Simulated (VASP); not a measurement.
# Ga2GeTe2 in VASP: work function with PBE

Aim: the work function of Ga2GeTe2 with PBE.

Everything below comes from runs of VASP 6.6.1. Logs are shortened: lines on timing, memory, paths and dates and some standing lists are left out, and cuts for length are marked.

### Step 1. The cell of the first run

The cell holds a slab with vacuum, 10 atoms: a = 4.072 Å, b = 4.072 Å, c = 33.338 Å, α = 90.00°, β = 90.00°, γ = 120.00°.

### Step 2. Work function, PBE (the (0 0 1) slab of GaGeTe, cut from the database cell, not relaxed)

The input, INCAR:

```
PREC = Accurate
ENCUT = 520
EDIFF = 1E-6
ISMEAR = 0
SIGMA = 0.05
LREAL = False
LASPH = True
NELM = 100
ALGO = Fast
ISIF = 2
LWAVE = False
LCHARG = True
LDIPOL = True
IDIPOL = 3
DIPOL = 0.5 0.5 0.500
GGA = PE
LELF = True
LVHAR = True
LVACPOTAV = True
```

The input, KPOINTS:

```
Automatic mesh
0
Gamma
  8 8 1
```

The input, POSCAR:

```
Ga2GeTe2
1.0
    4.0721650926      0.0000000000      0.0000000000
   -2.0360825463      3.5265984186      0.0000000000
    0.0000000000      0.0000000000     33.3381914790
Ga Te Ge
4 4 2
Direct
    0.6666666667      0.3333333333      0.2249672123
    0.0000000000      0.0000000000      0.4149380219
    0.3333333333      0.6666666667      0.5850619781
    0.6666666667      0.3333333333      0.7750327877
    0.0000000000      0.0000000000      0.2626630703
    0.6666666667      0.3333333333      0.3772421639
    0.6666666667      0.3333333333      0.6227578361
    0.3333333333      0.6666666667      0.7373369297
    0.0000000000      0.0000000000      0.4880126649
    0.3333333333      0.6666666667      0.5119873351
```

Potentials or basis: VASP PAW PBE potentials, release 64 (Ga_d, Te, Ge_d).

Command:

```console
$ cat potpaw_PBE.64/Ga_d/POTCAR potpaw_PBE.64/Te/POTCAR potpaw_PBE.64/Ge_d/POTCAR > POTCAR
$ mpirun -np 1 vasp_std > vasp.out
```

OUTCAR:

```text
PREC = Accurate
   ENCUT = 520
   EDIFF = 1E-6
   ISMEAR = 0
   LREAL = False
   LASPH = True
   NELM = 100
   ISIF = 2
   GGA = PE

 ion  position               nearest neighbor table
   1  0.667  0.333  0.225-   5 2.67   5 2.67   5 2.67
   2  0.000  0.000  0.415-   9 2.44   6 2.67   6 2.67   6 2.67
   3  0.333  0.667  0.585-  10 2.44   7 2.67   7 2.67   7 2.67
   4  0.667  0.333  0.775-   8 2.67   8 2.67   8 2.67
   5  0.000  0.000  0.263-   1 2.67   1 2.67   1 2.67
   6  0.667  0.333  0.377-   2 2.67   2 2.67   2 2.67
   7  0.667  0.333  0.623-   3 2.67   3 2.67   3 2.67
   8  0.333  0.667  0.737-   4 2.67   4 2.67   4 2.67
   9  0.000  0.000  0.488-   2 2.44  10 2.48  10 2.48  10 2.48
  10  0.333  0.667  0.512-   3 2.44   9 2.48   9 2.48   9 2.48

  LATTYP: Found a hexagonal cell.
 ALAT       =     4.0721650926
 C/A-ratio  =     8.1868467316

  Lattice vectors:

 A1 = (   4.0721650926,   0.0000000000,   0.0000000000)
 A2 = (  -2.0360825463,   3.5265984186,   0.0000000000)
 A3 = (   0.0000000000,   0.0000000000,  33.3381914790)

Analysis of symmetry for initial positions (statically):
=====================================================================
 Subroutine PRICEL returns:
 Original cell was already a primitive cell.

 Routine SETGRP: Setting up the symmetry group for a
 hexagonal supercell.

 Subroutine GETGRP returns: Found 12 space group operations
 (whereof  6 operations were pure point group operations)
 out of a pool of 24 trial point group operations.

The static configuration has the point symmetry C_3v.
 The point group associated with its full space group is D_3d.

Analysis of symmetry for dynamics (positions and initial velocities):
=====================================================================
 Subroutine PRICEL returns:
 Original cell was already a primitive cell.

 Routine SETGRP: Setting up the symmetry group for a
 hexagonal supercell.

 Subroutine GETGRP returns: Found 12 space group operations
 (whereof  6 operations were pure point group operations)
 out of a pool of 24 trial point group operations.

The dynamic configuration has the point symmetry C_3v.
 The point group associated with its full space group is D_3d.

 Subroutine INISYM returns: Found 12 space group operations
 (whereof  6 operations are pure point group operations),
 and found     1 'primitive' translations

----------------------------------------------------------------------------------------

                                     Primitive cell

  volume of cell :     478.7661

  direct lattice vectors                    reciprocal lattice vectors
     4.072165093  0.000000000  0.000000000     0.245569612  0.141779681  0.000000000
    -2.036082546  3.526598419  0.000000000     0.000000000  0.283559363  0.000000000
     0.000000000  0.000000000 33.338191479     0.000000000  0.000000000  0.029995628

  length of vectors
     4.072165093  4.072165093 33.338191479     0.283559363  0.283559363  0.029995628

  position of ions in fractional coordinates (direct lattice)
     0.666666667  0.333333333  0.224967212
     0.000000000  0.000000000  0.414938022
     0.333333333  0.666666667  0.585061978
     0.666666667  0.333333333  0.775032788
     0.000000000  0.000000000  0.262663070
     0.666666667  0.333333333  0.377242164
     0.666666667  0.333333333  0.622757836
     0.333333333  0.666666667  0.737336930
     0.000000000  0.000000000  0.488012665
     0.333333333  0.666666667  0.511987335

  ion indices of the primitive-cell ions
   primitive index   ion index
                 1           1
                 2           2
                 3           3
                 4           4
                 5           5
                 6           6
                 7           7
                 8           8
                 9           9
                10          10

----------------------------------------------------------------------------------------

 KPOINTS: Automatic mesh

Automatic generation of k-mesh.
 Grid dimensions read from file:
 generate k-points for:    8    8    1

 Generating k-lattice:

  Cartesian coordinates                     Fractional coordinates (reciprocal lattice)
     0.030696201  0.017722460  0.000000000     0.125000000  0.000000000  0.000000000
     0.000000000  0.035444920  0.000000000     0.000000000  0.125000000  0.000000000
     0.000000000  0.000000000  0.029995628     0.000000000  0.000000000  1.000000000

  Length of vectors
     0.035444920  0.035444920  0.029995628

  Shift w.r.t. Gamma in fractional coordinates (k-lattice)
     0.000000000  0.000000000  0.000000000

 Subroutine IBZKPT returns following result:
 ===========================================

 Found     10 irreducible k-points:

 Following reciprocal coordinates:
            Coordinates               Weight
  0.000000  0.000000  0.000000      1.000000
  0.125000 -0.000000  0.000000      6.000000
  0.250000 -0.000000  0.000000      6.000000
  0.375000 -0.000000  0.000000      6.000000
  0.500000 -0.000000  0.000000      3.000000
  0.125000  0.125000  0.000000      6.000000
  0.250000  0.125000  0.000000     12.000000
  0.375000  0.125000  0.000000     12.000000
  0.250000  0.250000  0.000000      6.000000
  0.375000  0.250000  0.000000      6.000000
   k-points           NKPTS =     10   k-points in BZ     NKDIM =     10   number of bands    NBANDS=     62
   number of dos      NEDOS =    301   number of ions     NIONS =     10
   total plane-waves  NPLWV = 225000
   dimension x,y,z NGX =    30 NGY =   30 NGZ =  250
   dimension x,y,z NGXF=    60 NGYF=   60 NGZF=  500
   ions per type =               4   4   2
   NGX,Y,Z   is equivalent  to a cutoff of  12.25, 12.25, 12.47 a.u.
   NGXF,Y,Z  is equivalent  to a cutoff of  24.49, 24.49, 24.93 a.u.
 SYSTEM =  unknown system
   PREC   = accura    normal or accurate (medium, high low for compatibility)
   ISTART =      0    job   : 0-new  1-cont  2-samecut
   ICHARG =      2    charge: 1-file 2-atom 10-const
   ISPIN  =      1    spin polarized calculation?
   LNONCOLLINEAR =      F non collinear calculations
   LSORBIT =      F    spin-orbit coupling
   LASPH  =      T    aspherical Exc in radial PAW
   ENCUT  =  520.0 eV  38.22 Ry    6.18 a.u.   7.57  7.57 61.99*2*pi/ulx,y,z
   NELM   =    100;   NELMIN=  2; NELMDL= -5     # of ELM steps
   EDIFF  = 0.1E-05   stopping-criterion for ELM
   LREAL  =      F    real-space projection
   EDIFFG = 0.1E-04   stopping-criterion for IOM
   NSW    =      0    number of steps for IOM
   IBRION =     -1    ionic relax: 0-MD 1-quasi-New 2-CG
   NFREE  =      0    steps in history (QN), initial steepest desc. (CG)
   ISIF   =      2    stress and relaxation
   ISYM   =      2    0-nonsym 1-usesym 2-fastsym
   POTIM  = 0.5000    time-step for ionic-motion
   TEBEG  =    0.0;   TEEND  =   0.0 temperature during run
   PSTRESS=    0.0 pullay stress
   NELECT =     104.0000    total number of electrons
   NUPDOWN=      -1.0000    fix difference up-down
   EMIN   =  10.00;   EMAX   =-10.00  energy-range for DOS
   EFERMI =   0.00;   METHOD = LEGACY
   ISMEAR =     0;   SIGMA  =   0.05  broadening in eV -4-tet -1-fermi 0-gaus
   EFERMI_NEDOS =   21; number of points for ismear=-14 and -15
   IALGO  =     68    algorithm
   IMIX   =      4    mixing-type and parameters
     AMIX     =   0.40;   BMIX     =  1.00
     AMIX_MAG =   1.60;   BMIX_MAG =  1.00
  volume/ion in A,a.u.               =      47.88       323.09
  Fermi-wavevector in a.u.,A,eV,Ry     =   0.984113  1.859703 13.176939  0.968478
  Thomas-Fermi vector in A             =   2.115321
   LORBIT       =      0    0 simple, 1 ext, 2 COOP (PROOUT), +10 PAW based schemes
   GGA     = PE    functional components
   LHFCALC =     F    Hartree Fock is set to
   AEXX    =    0.0000 exact exchange contribution
   IVDW    =     0    specifies the selected vdW correction
   LEPSILON=     F    determine dielectric tensor
   LRPA    =     F    only Hartree local field effects (RPA)
 non-spin polarized calculation
 RMM-DIIS sequential band-by-band and
 Gauss-broadening in eV      SIGMA  =   0.05
  energy-cutoff  :      520.00
  volume of cell :      478.77
 maximum number of plane-waves:     12963
   NGX = 15   NGY = 15   NGZ =123

 dipolmoment           0.000000      0.000000      0.000000 electrons x Angstroem

 number of electron     103.9999925 magnetization

 dipolmoment           0.000000      0.000000     -0.000000 electrons x Angstroem

 Free energy of the ion-electron system (eV)
  ---------------------------------------------------
  ext. energy  EPLUGINS =         0.00000000
  ---------------------------------------------------
  free energy    TOTEN  =       -34.21047571 eV

  energy without entropy =      -34.20698295  energy(sigma->0) =      -34.20872933

 E-fermi :   1.0257     XC(G=0):  -5.9178

 val. band max:        0.9949764449   @ k =   0.2500   0.2500   0.0000
 cond. band min:       1.0814608921   @ k =   0.0000   0.0000   0.0000
 fundamental gap:      0.0864844473
 Fermi energy:         1.0257269764

 k-point     1 :       0.0000    0.0000    0.0000
  band No.  band energies     occupation
      1     -23.5887      2.00000
      2     -23.5887      2.00000
      3     -23.5257      2.00000
      4     -23.5257      2.00000
      5     -23.4805      2.00000
      6     -23.4540      2.00000
[... 54 lines left out ...]
     61       4.7380      0.00000
     62       4.8597      0.00000

 k-point     2 :       0.1250   -0.0000    0.0000
  band No.  band energies     occupation
      1     -23.5935      2.00000
      2     -23.5909      2.00000
      3     -23.5210      2.00000
      4     -23.5167      2.00000
      5     -23.4836      2.00000
      6     -23.4503      2.00000
[... 509 lines left out ...]
     61       4.8849      0.00000
     62       5.2811      0.00000

 k-point    10 :       0.3750    0.2500    0.0000
  band No.  band energies     occupation
      1     -23.6262      2.00000
      2     -23.5573      2.00000
      3     -23.5459      2.00000
      4     -23.4712      2.00000
      5     -23.4671      2.00000
      6     -23.4392      2.00000
[... 54 lines left out ...]
     61       5.4668      0.00000
     62       5.7101      0.00000

------------------------ aborting loop because EDIFF is reached ----------------------------------------

  FORCE on cell =-STRESS in cart. coord.  units (eV):
  Direction    XX          YY          ZZ          XY          YZ          ZX
  --------------------------------------------------------------------------------------
  -------------------------------------------------------------------------------------
  Total        4.9621629      4.9621629      2.6355315     -0.0000000      0.0000000      0.0000000
  in kB       16.6057379     16.6057379      8.8197318     -0.0000000      0.0000000      0.0000000
  external PRESSURE =      14.0104026 kB  Pullay stress =       0.0000000 kB

 VOLUME and BASIS-vectors are now :
 -----------------------------------------------------------------------------
  energy-cutoff  :      520.00
  volume of cell :      478.77
      direct lattice vectors                 reciprocal lattice vectors
     4.072165093  0.000000000  0.000000000     0.245569612  0.141779681  0.000000000
    -2.036082546  3.526598419  0.000000000     0.000000000  0.283559363  0.000000000
     0.000000000  0.000000000 33.338191479     0.000000000  0.000000000  0.029995628

 POSITION                                       TOTAL-FORCE (eV/Angst)
 -----------------------------------------------------------------------------------
      2.03608      1.17553      7.50000        -0.000000      0.000000     -0.303754
      0.00000      0.00000     13.83328         0.000000      0.000000      0.021358
     -0.00000      2.35107     19.50491        -0.000000      0.000000     -0.021358
      2.03608      1.17553     25.83819         0.000000      0.000000      0.303754
      0.00000      0.00000      8.75671        -0.000000      0.000000      0.323666
      2.03608      1.17553     12.57657         0.000000      0.000000     -0.291644
      2.03608      1.17553     20.76162        -0.000000     -0.000000      0.291644
     -0.00000      2.35107     24.58148         0.000000     -0.000000     -0.323666
      0.00000      0.00000     16.26946        -0.000000      0.000000      0.062287
     -0.00000      2.35107     17.06873        -0.000000     -0.000000     -0.062287
 -----------------------------------------------------------------------------------
    total drift:                               -0.000000      0.000000      0.000000

  FREE ENERGIE OF THE ION-ELECTRON SYSTEM (eV)
  ---------------------------------------------------
  free  energy   TOTEN  =       -34.2104757121 eV

  energy  without entropy=      -34.2069829543  energy(sigma->0) =      -34.20872933

 vacuum level on the upper side and lower side of the slab         5.226         5.226
```

It took 9.1 min on 1 thread of Intel Xeon Platinum 8488C (Sapphire Rapids), shared host; peak memory 0.66 GiB.

Results:

```yaml
Free_energy: -34.2105 eV
Largest_force: 0.324 eV/Å
Band_gap_on_the_k_mesh: none (metal or under the smearing width)
Work_function_of_the_upper_face: 4.20 eV
Work_function_of_the_lower_face: 4.20 eV
```

Forces on the atoms (eV/Å):
```
Ga   0.000  0.000 -0.304
Ga   0.000  0.000  0.021
Ga   0.000  0.000 -0.021
Ga   0.000  0.000  0.304
Te   0.000  0.000  0.324
Te   0.000  0.000 -0.292
Te   0.000  0.000  0.292
Te   0.000  0.000 -0.324
Ge   0.000  0.000  0.062
Ge   0.000  0.000 -0.062
```

Levels at points of the mesh, in eV from the Fermi level:
```tsv
k point	band 48	band 49	band 50	band 51	band 52	band 53	band 54	band 55	band 56	band 57
(0.00, 0.00, 0.00)	-0.80	-0.73	-0.60	-0.60	0.06	0.54	0.56	1.18	1.61	1.90
(0.50, 0.00, 0.00)	-2.10	-2.09	-1.87	-1.62	-0.53	-0.48	0.83	1.24	1.31	1.74
```
